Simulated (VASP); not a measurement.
# BP (R3m) in VASP: a series of runs, part 2 of 2

VASP 6.6.1.

## 3. Single point, LDA (biaxial strain -1%)

INCAR

```
ALGO     = Normal         # electronic algorithm
EDIFF    = 1E-6           # SCF threshold, eV
ENCUT    = 520            # plane-wave cutoff, eV
GGA      = CA             # functional
ISIF     = 2              # what is computed and relaxed
ISMEAR   = 0              # smearing method
LASPH    = T              # aspherical terms in the spheres
LCHARG   = F              # write CHGCAR
LREAL    = F              # projectors in reciprocal space
LUSENCCL = F            
LWAVE    = F              # write WAVECAR
NBANDS   = 11             # bands
NELM     = 60             # most SCF steps
PREC     = Accurate       # precision mode
SIGMA    = 0.01           # smearing width, eV
```

KPOINTS

```
k-points
0
Gamma
  8 8 8
```

POSCAR

```
BP
1.0
   -1.5883810345     -0.9170522178      2.6244831470
    1.5883810345     -0.9170522178      2.6244831470
    0.0000000000      1.8341044356      2.6244831470
B P
1 1
Direct
   -0.0003277917     -0.0003277917     -0.0003277917
    0.7503277917      0.7503277917      0.7503277917
```

Potentials or basis: VASP PAW LDA potentials, release 64 (B, P).

Command:

```bash
$ cat potpaw_LDA.64/B/POTCAR potpaw_LDA.64/P/POTCAR > POTCAR
$ mpirun -np 1 vasp_std > vasp.out
```

OUTCAR:

```text
EDIFF = 1E-6
   ENCUT = 520
   GGA = CA
   ISIF = 2
   ISMEAR = 0
   LASPH = T
   LREAL = F
   NELM = 60
   PREC = Accurate

 ion  position               nearest neighbor table
   1  1.000  1.000  1.000-   2 1.95   2 1.95   2 1.95   2 1.96
   2  0.750  0.750  0.750-   1 1.95   1 1.95   1 1.95   1 1.96

  LATTYP: Found a trigonal (rhomboedric) cell.
 ALAT       =     3.2018511630
 COS(alpha) =     0.5078051090

  Lattice vectors:

 A1 = (  -1.5883810345,  -0.9170522178,   2.6244831470)
 A2 = (   1.5883810345,  -0.9170522178,   2.6244831470)
 A3 = (   0.0000000000,   1.8341044356,   2.6244831470)

Analysis of symmetry for initial positions (statically):
=====================================================================
 Subroutine PRICEL returns:
 Original cell was already a primitive cell.

 Routine SETGRP: Setting up the symmetry group for a
 trigonal (rhombohedral) supercell.

 Subroutine GETGRP returns: Found  6 space group operations
 (whereof  6 operations were pure point group operations)
 out of a pool of 12 trial point group operations.

The static configuration has the point symmetry C_3v.

Analysis of symmetry for dynamics (positions and initial velocities):
=====================================================================
 Subroutine PRICEL returns:
 Original cell was already a primitive cell.

 Routine SETGRP: Setting up the symmetry group for a
 trigonal (rhombohedral) supercell.

 Subroutine GETGRP returns: Found  6 space group operations
 (whereof  6 operations were pure point group operations)
 out of a pool of 12 trial point group operations.

The dynamic configuration has the point symmetry C_3v.

 Subroutine INISYM returns: Found  6 space group operations
 (whereof  6 operations are pure point group operations),
 and found     1 'primitive' translations

----------------------------------------------------------------------------------------

                                     Primitive cell

  volume of cell :      22.9374

  direct lattice vectors                    reciprocal lattice vectors
    -1.588381035 -0.917052218  2.624483147    -0.314785929 -0.181741741  0.127009135
     1.588381035 -0.917052218  2.624483147     0.314785929 -0.181741741  0.127009135
     0.000000000  1.834104436  2.624483147     0.000000000  0.363483482  0.127009135

  length of vectors
     3.201851163  3.201851163  3.201851163     0.385034495  0.385034495  0.385034495

  position of ions in fractional coordinates (direct lattice)
     0.999672208  0.999672208  0.999672208
     0.750327792  0.750327792  0.750327792

  ion indices of the primitive-cell ions
   primitive index   ion index
                 1           1
                 2           2

----------------------------------------------------------------------------------------

 KPOINTS: k-points

Automatic generation of k-mesh.
 Grid dimensions read from file:
 generate k-points for:    8    8    8

 Generating k-lattice:

  Cartesian coordinates                     Fractional coordinates (reciprocal lattice)
[... 39 lines left out ...]
  0.250000  0.125000  0.125000      6.000000
  0.375000  0.125000  0.125000      6.000000
 [... further k-points ...]
   k-points           NKPTS =     65   k-points in BZ     NKDIM =     65   number of bands    NBANDS=     11
   number of dos      NEDOS =    301   number of ions     NIONS =      2
   total plane-waves  NPLWV =  13824
   dimension x,y,z NGX =    24 NGY =   24 NGZ =   24
   dimension x,y,z NGXF=    48 NGYF=   48 NGZF=   48
   ions per type =               1   1
   NGX,Y,Z   is equivalent  to a cutoff of  12.46, 12.46, 12.46 a.u.
   NGXF,Y,Z  is equivalent  to a cutoff of  24.92, 24.92, 24.92 a.u.
 SYSTEM =  unknown system
   PREC   = accura    normal or accurate (medium, high low for compatibility)
   ISTART =      0    job   : 0-new  1-cont  2-samecut
   ICHARG =      2    charge: 1-file 2-atom 10-const
   ISPIN  =      1    spin polarized calculation?
   LNONCOLLINEAR =      F non collinear calculations
   LSORBIT =      F    spin-orbit coupling
   LASPH  =      T    aspherical Exc in radial PAW
   ENCUT  =  520.0 eV  38.22 Ry    6.18 a.u.   5.95  5.95  5.95*2*pi/ulx,y,z
   NELM   =     60;   NELMIN=  2; NELMDL= -5     # of ELM steps
   EDIFF  = 0.1E-05   stopping-criterion for ELM
   LREAL  =      F    real-space projection
   EDIFFG = 0.1E-04   stopping-criterion for IOM
   NSW    =      0    number of steps for IOM
   IBRION =     -1    ionic relax: 0-MD 1-quasi-New 2-CG
   NFREE  =      0    steps in history (QN), initial steepest desc. (CG)
   ISIF   =      2    stress and relaxation
   ISYM   =      2    0-nonsym 1-usesym 2-fastsym
   POTIM  = 0.5000    time-step for ionic-motion
   TEBEG  =    0.0;   TEEND  =   0.0 temperature during run
   PSTRESS=    0.0 pullay stress
   NELECT =       8.0000    total number of electrons
   NUPDOWN=      -1.0000    fix difference up-down
   EMIN   =  10.00;   EMAX   =-10.00  energy-range for DOS
   EFERMI =   0.00;   METHOD = LEGACY
   ISMEAR =     0;   SIGMA  =   0.01  broadening in eV -4-tet -1-fermi 0-gaus
   EFERMI_NEDOS =   21; number of points for ismear=-14 and -15
   IALGO  =     38    algorithm
   IMIX   =      4    mixing-type and parameters
     AMIX     =   0.40;   BMIX     =  1.00
     AMIX_MAG =   1.60;   BMIX_MAG =  1.00
  volume/ion in A,a.u.               =      11.47        77.39
  Fermi-wavevector in a.u.,A,eV,Ry     =   1.152365  2.177655 18.067804  1.327946
  Thomas-Fermi vector in A             =   2.289017
   LORBIT       =      0    0 simple, 1 ext, 2 COOP (PROOUT), +10 PAW based schemes
   GGA     = CA    functional components
   LHFCALC =     F    Hartree Fock is set to
   AEXX    =    0.0000 exact exchange contribution
   IVDW    =     0    specifies the selected vdW correction
   LEPSILON=     F    determine dielectric tensor
   LRPA    =     F    only Hartree local field effects (RPA)
 non-spin polarized calculation
 Gauss-broadening in eV      SIGMA  =   0.01
  energy-cutoff  :      520.00
  volume of cell :       22.94
 maximum number of plane-waves:       628
   NGX = 11   NGY = 11   NGZ = 11

 number of electron       8.0000001 magnetization

 Free energy of the ion-electron system (eV)
  ---------------------------------------------------
  ext. energy  EPLUGINS =         0.00000000
  ---------------------------------------------------
  free energy    TOTEN  =       -14.39274511 eV

  energy without entropy =      -14.39274511  energy(sigma->0) =      -14.39274511

 E-fermi :   7.7242     XC(G=0): -11.1638

 val. band max:        7.6628399782   @ k =   0.0000   0.0000   0.0000
 cond. band min:       8.8219272163   @ k =   0.3750   0.3750   0.0000
 fundamental gap:      1.1590872381
 Fermi energy:         7.7241978165

 k-point     1 :       0.0000    0.0000    0.0000
  band No.  band energies     occupation
      1      -7.9260      2.00000
      2       7.5575      2.00000
      3       7.6628      2.00000
      4       7.6628      2.00000
      5      10.8961      0.00000
      6      11.1015      0.00000
      7      11.1015      0.00000
      8      15.2866      0.00000
      9      19.0171      0.00000
     10      19.8641      0.00000
     11      19.8641      0.00000
[... 309 lines left out ...]
 k-point    24 :       0.3750    0.1250    0.1250
  band No.  band energies     occupation
      1      -6.1746      2.00000
      2       1.9723      2.00000
      3       4.4184      2.00000
      4       6.4920      2.00000
      5      12.1369      0.00000
      6      12.6460      0.00000
      7      13.3130      0.00000
      8      16.6536      0.00000
      9      17.6506      0.00000
     10      20.7681      0.00000
     11      22.3093      0.00000

 [... further k-points ...]

------------------------ aborting loop because EDIFF is reached ----------------------------------------

  FORCE on cell =-STRESS in cart. coord.  units (eV):
  Direction    XX          YY          ZZ          XY          YZ          ZX
  --------------------------------------------------------------------------------------
  -------------------------------------------------------------------------------------
  Total       -0.1212260     -0.1212260     -0.7601192      0.0000000     -0.0000000     -0.0000000
  in kB       -8.4676447     -8.4676447    -53.0943698      0.0000000     -0.0000000     -0.0000000
  external PRESSURE =     -23.3432197 kB  Pullay stress =       0.0000000 kB

 VOLUME and BASIS-vectors are now :
 -----------------------------------------------------------------------------
  energy-cutoff  :      520.00
  volume of cell :       22.94
      direct lattice vectors                 reciprocal lattice vectors
    -1.588381035 -0.917052218  2.624483147    -0.314785929 -0.181741741  0.127009135
     1.588381035 -0.917052218  2.624483147     0.314785929 -0.181741741  0.127009135
     0.000000000  1.834104436  2.624483147     0.000000000  0.363483482  0.127009135

 POSITION                                       TOTAL-FORCE (eV/Angst)
 -----------------------------------------------------------------------------------
      0.00000      0.00000      7.87087         0.000000      0.000000      0.001054
      0.00000      0.00000      5.90767         0.000000      0.000000     -0.001054
 -----------------------------------------------------------------------------------
    total drift:                                0.000000      0.000000      0.000049

  FREE ENERGIE OF THE ION-ELECTRON SYSTEM (eV)
  ---------------------------------------------------
  free  energy   TOTEN  =       -14.3927451065 eV

  energy  without entropy=      -14.3927451065  energy(sigma->0) =      -14.39274511
```

Wall time 18 s (1 × NVIDIA H100 80GB with 1 thread of Intel Xeon Platinum 8481C at 2.70GHz (Sapphire Rapids), shared host); peak memory 1.1 GiB.

Results:

* Free energy: -14.3927 eV
* Pressure: -2.3 GPa
* Band gap on the k mesh: 1.16 eV, indirect (least direct gap 3.23 eV)

Levels at points of the mesh, in eV from the valence-band top:
| k point | band 1 | band 2 | band 3 | band 4 | band 5 | band 6 | band 7 | band 8 |
| --- | --- | --- | --- | --- | --- | --- | --- | --- |
| (0.00, 0.00, 0.00) | -15.59 | -0.11 | 0.00 | 0.00 | 3.23 | 3.44 | 3.44 | 7.62 |
| (0.50, 0.00, 0.00) | -12.15 | -9.17 | -1.85 | -1.81 | 3.80 | 4.58 | 4.69 | 9.92 |
| (0.50, 0.50, 0.00) | -10.66 | -8.61 | -4.27 | -4.14 | 1.21 | 1.53 | 12.10 | 12.16 |
| (0.50, 0.50, 0.50) | -12.28 | -9.19 | -1.72 | -1.72 | 4.02 | 4.73 | 4.73 | 10.04 |

## 4. Single point, LDA (biaxial strain -0.5%)

INCAR

```
SYSTEM = BP
  PREC = Accurate
  ENCUT = 520
  EDIFF = 1E-6
  ISMEAR = 0
  SIGMA = 0.01
  LREAL = .False.
  LASPH = .True.
  NELM = 60
  ALGO = Normal
  ISIF = 2
  LWAVE = .False.
  LCHARG = .True.
  LELF = .True.
  LVHAR = .True.
  NBANDS = 11
  LUSENCCL = .False.
```

KPOINTS

```
regular mesh
0
Gamma
  8 8 8
  0 0 0
```

POSCAR

```
BP
1.0
   -1.5964031609     -0.9216837947      2.6222331521
    1.5964031609     -0.9216837947      2.6222331521
    0.0000000000      1.8433675894      2.6222331521
B P
1 1
Direct
   -0.0001595823     -0.0001595823     -0.0001595823
    0.7501595823      0.7501595823      0.7501595823
```

Command:

```bash
$ cat potpaw_LDA.64/B/POTCAR potpaw_LDA.64/P/POTCAR > POTCAR
$ mpirun -np 1 vasp_std > vasp.out
```

It took 21 s on 1 × NVIDIA H100 80GB with 1 thread of Intel Xeon Platinum 8481C at 2.70GHz (Sapphire Rapids), shared host; peak memory 1.1 GiB.

It converged, with:

```yaml
Free_energy: -14.3906 eV
Pressure: -3.9 GPa
Band_gap_on_the_k_mesh: 1.19 eV, indirect (least direct gap 3.31 eV)
```

Stress tensor (GPa, compression positive):
```
-3.13  0.00  0.00
 0.00 -3.13  0.00
 0.00  0.00 -5.31
```

Levels at points of the mesh, in eV from the valence-band top:
| k point | band 1 | band 2 | band 3 | band 4 | band 5 | band 6 | band 7 | band 8 | band 9 |
| --- | --- | --- | --- | --- | --- | --- | --- | --- | --- |
| (0.00, 0.00, 0.00) | -15.49 | -0.05 | 0.00 | 0.00 | 3.31 | 3.41 | 3.41 | 7.49 | 11.30 |
| (0.50, 0.00, 0.00) | -12.11 | -9.09 | -1.80 | -1.78 | 3.79 | 4.63 | 4.69 | 9.92 | 14.49 |
| (0.50, 0.50, 0.00) | -10.61 | -8.55 | -4.19 | -4.12 | 1.26 | 1.53 | 12.05 | 12.08 | 15.07 |
| (0.50, 0.50, 0.50) | -12.17 | -9.10 | -1.73 | -1.73 | 3.90 | 4.70 | 4.70 | 9.98 | 14.58 |

A k mesh can miss the band edges.

## 5. Single point, LDA (biaxial strain +2%)

INCAR

```
SYSTEM = BP
PREC     = Accurate       ! precision mode
ENCUT    = 520            ! plane-wave cutoff, eV
EDIFF    = 1E-6           ! SCF threshold, eV
ISMEAR   = 0              ! smearing method
SIGMA    = 0.01           ! smearing width, eV
LREAL    = .FALSE.        ! projectors in reciprocal space
LASPH    = .TRUE.         ! aspherical terms in the spheres
NELM     = 60             ! most SCF steps
ALGO     = Normal         ! electronic algorithm
ISIF     = 2              ! what is computed and relaxed
LWAVE    = .FALSE.        ! write WAVECAR
LCHARG   = .FALSE.        ! write CHGCAR
NBANDS   = 11             ! bands
LUSENCCL = .FALSE.
```

KPOINTS

```
Automatic mesh
0
G
  8 8 8
  0 0 0
```

POSCAR

```
BP
1.0
   -1.6365137931     -0.9448416790      2.6114349294
    1.6365137931     -0.9448416790      2.6114349294
    0.0000000000      1.8896833579      2.6114349294
B P
1 1
Direct
    0.0005566856      0.0005566856      0.0005566856
    0.7494433144      0.7494433144      0.7494433144
```

Command:

```bash
$ cat potpaw_LDA.64/B/POTCAR potpaw_LDA.64/P/POTCAR > POTCAR
$ mpirun -np 1 vasp_std > vasp.out
```

Run time: 27 s. Hardware: 1 × NVIDIA H100 80GB with 1 thread of Intel Xeon Platinum 8481C at 2.70GHz (Sapphire Rapids), shared host; peak memory 1.1 GiB.

Results (log left out):

```yaml
Free_energy: -14.3333 eV
Pressure: -10.5 GPa
Band_gap_on_the_k_mesh: 1.14 eV, indirect (least direct gap 3.10 eV)
```

Stress tensor (GPa, compression positive):
```
-13.12   0.00   0.00
  0.00 -13.12   0.00
  0.00   0.00  -5.24
```

Levels at points of the mesh, in eV from the valence-band top:
| k point | band 1 | band 2 | band 3 | band 4 | band 5 | band 6 | band 7 | band 8 |
| --- | --- | --- | --- | --- | --- | --- | --- | --- |
| (0.00, 0.00, 0.00) | -15.17 | -0.15 | -0.15 | 0.00 | 3.10 | 3.10 | 3.45 | 6.76 |
| (0.50, 0.00, 0.00) | -12.04 | -8.86 | -1.77 | -1.73 | 3.55 | 4.48 | 4.72 | 9.74 |
| (0.50, 0.50, 0.00) | -10.53 | -8.40 | -4.20 | -3.95 | 1.18 | 1.57 | 11.47 | 11.60 |
| (0.50, 0.50, 0.50) | -11.80 | -8.84 | -1.96 | -1.96 | 3.15 | 4.43 | 4.43 | 9.52 |

## 6. Overview

| cell | gap on the mesh (eV) | pressure (GPa) |
| --- | --- | --- |
| biaxial strain -2% | 1.08 | 0.9 |
| biaxial strain -1% | 1.16 | -2.3 |
| biaxial strain -0.5% | 1.19 | -3.9 |
| biaxial strain +2% | 1.14 | -10.5 |

Alike in all rows: task single point; level LDA; potentials or basis VASP PAW LDA potentials, release 64 (B, P); no spin polarisation; k mesh 8 × 8 × 8; cutoff (eV) 520; smearing gaussian 0.01 eV.

Total energies depend on the potentials used, so only differences within one code and one set of settings carry meaning.
